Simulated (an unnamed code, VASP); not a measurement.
# GePd in two plane-wave programs, part 2 of 2

Aim: how closely do two programs agree when they are given the same cell, functional and k mesh? The cell is taken from a series of runs on this material, whose earlier steps may have relaxed, scaled, displaced or heated it; both programs get it as it stands.

VASP 6.6.1 and the unnamed code.

So far: The structure; the unnamed code: relaxation of cell and atoms, LDA.

## 3. VASP: relaxation of cell and atoms, LDA

Level of this step: LDA; plane waves and PAW (Ge_d, Pd) (VASP).

The same cell, functional (in two slightly different forms), mesh and smearing now go to VASP, with its own data sets.

Lines of VASP's logs that name or quote its potential files are left out.

File INCAR:

```
SYSTEM = GePd
PREC = Accurate
ENCUT = 500
EDIFF = 1E-07
NELM = 120
ISMEAR = 0
SIGMA = 0.1
LREAL = .FALSE.
ALGO = Normal
GGA = CA
NBANDS = 59
LASPH = .TRUE.
LORBIT = 11
LWAVE = .FALSE.
LCHARG = .FALSE.
ISIF = 3
IBRION = 2
NSW = 80
EDIFFG = -0.005
GGA_COMPAT = .FALSE.
NELMIN = 4
KPAR = 2
```

File POSCAR:

```
GePd
1.0
    5.7085180000      0.0000000000      0.0000000000
    0.0000000000      3.5077300000      0.0000000000
    0.0000000000      0.0000000000      6.1593150000
Ge Pd
4 4
Direct
    0.8149948901      0.7500001425      0.5794029044
    0.1850051099      0.2500001425      0.4205970956
    0.6850051099      0.2500001425      0.0794029856
    0.3149948901      0.7500001425      0.9205970144
    0.9950041324      0.7500001425      0.1894645752
    0.0049958676      0.2500001425      0.8105354248
    0.5049958676      0.2500001425      0.6894644940
    0.4950041324      0.7500001425      0.3105355060
```

File KPOINTS:

```
Automatic mesh
0
Gamma
4 8 4
0 0 0
```

The projector-augmented-wave data sets are Ge_d and Pd (LDA family, release 64).

Launch:

```sh
$ mpirun -np 2 vasp_std
```

Numbers of over 12 decimals in the logs are rounded to 6 here.

What it wrote:

```text
[banner, memory and clock lines left out]
running    2 mpi-ranks, on    1 nodes
 distrk:  each k-point on    1 cores,    2 groups
 distr:  one band on    1 cores,    1 groups

 POSCAR found type information on POSCAR GePd
 POSCAR found :  2 types and       8 ions
 LDA part: xc-table for (Slater(with rela. corr.)+CA(PZ))
 , standard interpolation
 POSCAR, INCAR and KPOINTS ok, starting setup
 FFT: planning ... GRIDC
 FFT: planning ... GRID_SOFT
 FFT: planning ... GRID
 WAVECAR not read
 entering main loop
       N       E                     dE             d eps       ncg     rms          rms(c)
DAV:   1     0.117256656342E+04    0.11726E+04   -0.40882E+04  7186   0.405E+03
DAV:   2     0.168070271266E+03   -0.10045E+04   -0.95863E+03  5310   0.106E+03
DAV:   3    -0.369159493494E+02   -0.20499E+03   -0.19419E+03  5466   0.242E+02
DAV:   4    -0.521085100717E+02   -0.15193E+02   -0.14820E+02  6230   0.751E+01
DAV:   5    -0.525640956346E+02   -0.45559E+00   -0.45441E+00  5860   0.137E+01    0.178E+01
DAV:   6    -0.512722281220E+02    0.12919E+01   -0.64801E+00  6315   0.143E+01    0.808E+00
DAV:   7    -0.509848407566E+02    0.28739E+00   -0.95538E-01  5896   0.802E+00    0.487E+00
DAV:   8    -0.509038860754E+02    0.80955E-01   -0.19623E-01  6015   0.225E+00    0.587E-01
DAV:   9    -0.509007795798E+02    0.31065E-02   -0.17666E-02  6990   0.119E+00    0.352E-01
DAV:  10    -0.508998724214E+02    0.90716E-03   -0.32634E-03  7196   0.554E-01    0.101E-01
DAV:  11    -0.508998527284E+02    0.19693E-04   -0.35762E-04  6021   0.131E-01    0.280E-02
DAV:  12    -0.508998545539E+02   -0.18254E-05   -0.32668E-05  6136   0.386E-02    0.911E-03
DAV:  13    -0.508998541977E+02    0.35622E-06   -0.46030E-06  5606   0.126E-02    0.435E-03
DAV:  14    -0.508998539276E+02    0.27011E-06   -0.10991E-06  5305   0.813E-03    0.141E-03
DAV:  15    -0.508998539234E+02    0.41146E-08   -0.13867E-07  3345   0.241E-03
   1 F= -.50899854E+02 E0= -.50897516E+02  d E =-.508999E+02
[... from here on, the cycles between the ionic steps are left out ...]
   2 F= -.50899439E+02 E0= -.50897031E+02  d E =0.414796E-03
   3 F= -.50901016E+02 E0= -.50898652E+02  d E =-.116240E-02
   4 F= -.50901015E+02 E0= -.50898652E+02  d E =-.116144E-02
   5 F= -.50901227E+02 E0= -.50898849E+02  d E =-.211388E-03
   6 F= -.50901443E+02 E0= -.50899007E+02  d E =-.428134E-03
   7 F= -.50901603E+02 E0= -.50899128E+02  d E =-.159293E-03
   8 F= -.50901662E+02 E0= -.50899149E+02  d E =-.218057E-03
   9 F= -.50901648E+02 E0= -.50899148E+02  d E =-.204092E-03
  10 F= -.50901585E+02 E0= -.50899080E+02  d E =0.621109E-04
 trial-energy change:    0.000062  1 .order    0.000066   -0.000206    0.000338
 step:   0.5386(harm=  0.5259)  dis= 0.00075  next Energy=   -50.901688 (dE=-0.403E-04)
 bond charge predicted
       N       E                     dE             d eps       ncg     rms          rms(c)
DAV:   1    -0.509034279269E+02   -0.18424E-02   -0.53249E-02  7864   0.166E+00    0.272E-01
DAV:   2    -0.509020471733E+02    0.13808E-02   -0.45240E-03  5961   0.550E-01    0.114E-01
DAV:   3    -0.509018018656E+02    0.24531E-03   -0.40459E-04  6962   0.194E-01    0.624E-02
DAV:   4    -0.509017032273E+02    0.98638E-04   -0.16205E-04  6811   0.953E-02    0.166E-02
DAV:   5    -0.509017017614E+02    0.14658E-05   -0.42220E-05  5476   0.678E-02    0.830E-03
DAV:   6    -0.509017015100E+02    0.25148E-06   -0.32203E-06  5743   0.124E-02    0.328E-03
DAV:   7    -0.509017014785E+02    0.31454E-07   -0.40223E-07  4847   0.483E-03
  11 F= -.50901701E+02 E0= -.50899200E+02  d E =-.538879E-04
 curvature:  -0.59 expect dE=-0.542E-05 dE for cont linesearch -0.185E-06
 trial: gam= 0.08754 g(F)=  0.248E-05 g(S)=  0.671E-05 ort =-0.102E-04 (trialstep = 0.122E+01)
 search vector abs. value=  0.995E-05
 reached required accuracy - stopping structural energy minimisation
```

Parts of OUTCAR (step 3):

```text
ion  position               nearest neighbor table
   1  0.815  0.750  0.579-   8 2.47   6 2.51   6 2.51   7 2.58   7 2.58   5 2.61   2 2.91   2 2.91

  LATTYP: Found a simple orthorhombic cell.
 ALAT       =     3.5077300000
 B/A-ratio  =     1.6274108897
 C/A-ratio  =     1.7559261973

 Subroutine GETGRP returns: Found  8 space group operations
 (whereof  2 operations were pure point group operations)

The static configuration has the point symmetry S_2 .
 The point group associated with its full space group is D_2h.

 Found     45 irreducible k-points:

   k-points           NKPTS =     45   k-points in BZ     NKDIM =     45   number of bands    NBANDS=     59

   dimension x,y,z NGX =    42 NGY =   28 NGZ =   48
   dimension x,y,z NGXF=    84 NGYF=   56 NGZF=   96

   ENCUT  =  500.0 eV  36.75 Ry    6.06 a.u.  10.41  6.40 11.23*2*pi/ulx,y,z

   NELECT =      96.0000    total number of electrons

 k-points in reciprocal lattice and weights: Automatic mesh
   0.00000000  0.00000000  0.00000000       0.008
   0.25000000  0.00000000  0.00000000       0.016
   0.50000000  0.00000000  0.00000000       0.008
   0.00000000  0.12500000  0.00000000       0.016
   0.25000000  0.12500000  0.00000000       0.031
   0.50000000  0.12500000  0.00000000       0.016
   0.00000000  0.25000000  0.00000000       0.016
   0.25000000  0.25000000  0.00000000       0.031
   0.50000000  0.25000000  0.00000000       0.016
[...]
0.25000000  0.50000000  0.50000000       0.016
   0.50000000  0.50000000  0.50000000       0.008

 average (electrostatic) potential at core
       1 -70.9571       2 -70.9571       3 -70.9570       4 -70.9570       5 -72.3098
       6 -72.3098       7 -72.3098       8 -72.3098

 E-fermi :   9.5010

 k-point     1 :       0.0000    0.0000    0.0000
  band No.  band energies     occupation
    ...
     44       6.5497      2.00000
     45       7.0739      2.00000
     46       7.8348      2.00000
     47       8.0738      2.00000
     48       9.0011      2.00000
     49       9.8581      0.00000
     50      10.2888      0.00000
     51      13.2257      0.00000
     52      13.2803      0.00000
     53      13.3307      0.00000
    ...

 k-point     2 :       0.2500    0.0000    0.0000
  band No.  band energies     occupation
    ...
     43       6.5804      2.00000
     44       6.6596      2.00000
     45       6.7665      2.00000
     46       7.3172      2.00000
     47       8.3559      2.00000
     48       9.7466      0.00051
     49      10.5856      0.00000
     50      11.5598      0.00000
     51      11.9596      0.00000
     52      12.8500      0.00000
    ...

 k-point     3 :       0.5000    0.0000    0.0000
  band No.  band energies     occupation
    ...
     42       6.1120      2.00000
     43       6.6439      2.00000
     44       6.6439      2.00000
     45       6.7170      2.00000
     46       6.7170      2.00000
     47       9.8200      0.00001
     48       9.8200      0.00001
     49      11.3237      0.00000
     50      11.3238      0.00000
     51      11.9777      0.00000
    ...

  Total        0.0330969     -0.0033306     -0.0023526     -0.0000000      0.0000000      0.0000000
  in kB        0.4285513     -0.0431258     -0.0304626     -0.0000000      0.0000000      0.0000000
  external PRESSURE =       0.1183210 kB  Pullay stress =       0.0000000 kB

  energy-cutoff  :      500.00
  volume of cell :      123.74
      direct lattice vectors                 reciprocal lattice vectors
     5.713333078  0.000000000  0.000000000     0.175029179  0.000000000  0.000000000
    -0.000000000  3.499626568  0.000000000    -0.000000000  0.285744773  0.000000000
     0.000000000  0.000000000  6.188470578     0.000000000  0.000000000  0.161590814

 POSITION                                       TOTAL-FORCE (eV/Angst)
 -----------------------------------------------------------------------------------
      4.65842      2.62472      3.57754        -0.001380      0.000000      0.002781
      1.05491      0.87491      2.61093         0.001380      0.000000     -0.002781
      3.91157      0.87491      0.48330         0.001380      0.000000      0.002781
      1.80176      2.62472      5.70517        -0.001380     -0.000000     -0.002781
      5.68244      2.62472      1.17249         0.000935      0.000000      0.001534
      0.03089      0.87491      5.01598        -0.000935     -0.000000     -0.001534
      2.88756      0.87491      4.26673        -0.000935      0.000000      0.001534
      2.82578      2.62472      1.92174         0.000935      0.000000     -0.001534
 -----------------------------------------------------------------------------------
    total drift:                                0.000039     -0.000686     -0.000662

  FREE ENERGIE OF THE ION-ELECTRON SYSTEM (eV)
  ---------------------------------------------------
  free  energy   TOTEN  =       -50.9017014785 eV

  energy  without entropy=      -50.8966979282  energy(sigma->0) =      -50.89919970

 reached required accuracy - stopping structural energy minimisation

 total charge
# of ion       s       p       d       tot
------------------------------------------
    1        1.156   1.148  10.079  12.383
    2        1.156   1.148  10.079  12.383
    3        1.156   1.148  10.079  12.383
    4        1.156   1.148  10.079  12.383
    5        0.499   0.618   8.597   9.714
    6        0.499   0.618   8.597   9.714
    7        0.499   0.618   8.597   9.714
    8        0.499   0.618   8.597   9.714
--------------------------------------------------
tot          6.621   7.066  74.701  88.389

[... 3 further parts left out ...]
```

CONTCAR:

```
GePd
   1.00000000000000
     5.7133330782010745    0.0000000000000000    0.0000000000000000
    -0.0000000000000000    3.4996265675327418    0.0000000000000000
     0.0000000000000000    0.0000000000000000    6.1884705781702314
  Ge              Pd
     4     4
Direct
     0.8153602688659386    0.7500001424999994    0.5780970155591226
     0.1846397311340613    0.2500001424999994    0.4219029844408774
     0.6846397311340614    0.2500001424999994    0.0780970967591222
     0.3153602688659386    0.7500001424999994    0.9219029032408778
     0.9945933475239136    0.7500001424999994    0.1894637908955419
     0.0054066524760865    0.2500001424999994    0.8105362091044578
     0.5054066524760864    0.2500001424999994    0.6894637096955426
     0.4945933475239135    0.7500001424999994    0.3105362903044577
```

## 4. Side by side

Known differences besides the potentials themselves: the two LDA forms differ slightly; the data sets hold 128 valence electrons in the unnamed code (on its PAW soft_1 files) and 96 in VASP; the cutoff is 420 eV in the unnamed code and 500 eV in VASP; VASP's log shows a relativistic correction to its local exchange, the unnamed code's none; the unnamed code adds a Pulay correction to the stress that steers its cell, VASP none. Total energies have different zeros and are not compared.

Both answers:

| quantity | unnamed code | VASP | difference |
| --- | --- | --- | --- |
| volume (Å³) | 123.34 | 123.74 | -0.32 % |
| edge a after relaxation, in the typed setting (Å) | 5.708 | 5.713 | -0.09 % |
| edge b after relaxation, in the typed setting (Å) | 3.497 | 3.500 | -0.07 % |
| edge c after relaxation, in the typed setting (Å) | 6.179 | 6.189 | -0.16 % |

## 5. Results

```json
{"difference in volume (relaxation of cell and atoms, LDA)": "-0.32 %"}
```

The difference in volume is -0.32 % (relaxation of cell and atoms, LDA), within the 1.2 % picked in this series as the mark of a large difference, as far as the stopping tolerances let one tell. The data sets hold unlike numbers of valence electrons (128 in the unnamed code and 96 in VASP), so part of the differences may come from the potentials. Such differences can come from data sets, numerical settings and the points named under the comparisons, not from the functional's error against experiment.

[Lines on the potential files, build, host, timing and source positions are cut from VASP's logs without a mark.]

[Logs are printed without paths, hosts, clocks, repeated set-up lines and the standing remarks that a program may print on its own settings, such as how far it seeks lower states.]

[Hosts, paths, dates, database ids (printed as entryN), source tags and the programs' standing remarks are cut or masked in the printed files.]

[VASP runs that did not converge can be left out without a line of their own.]
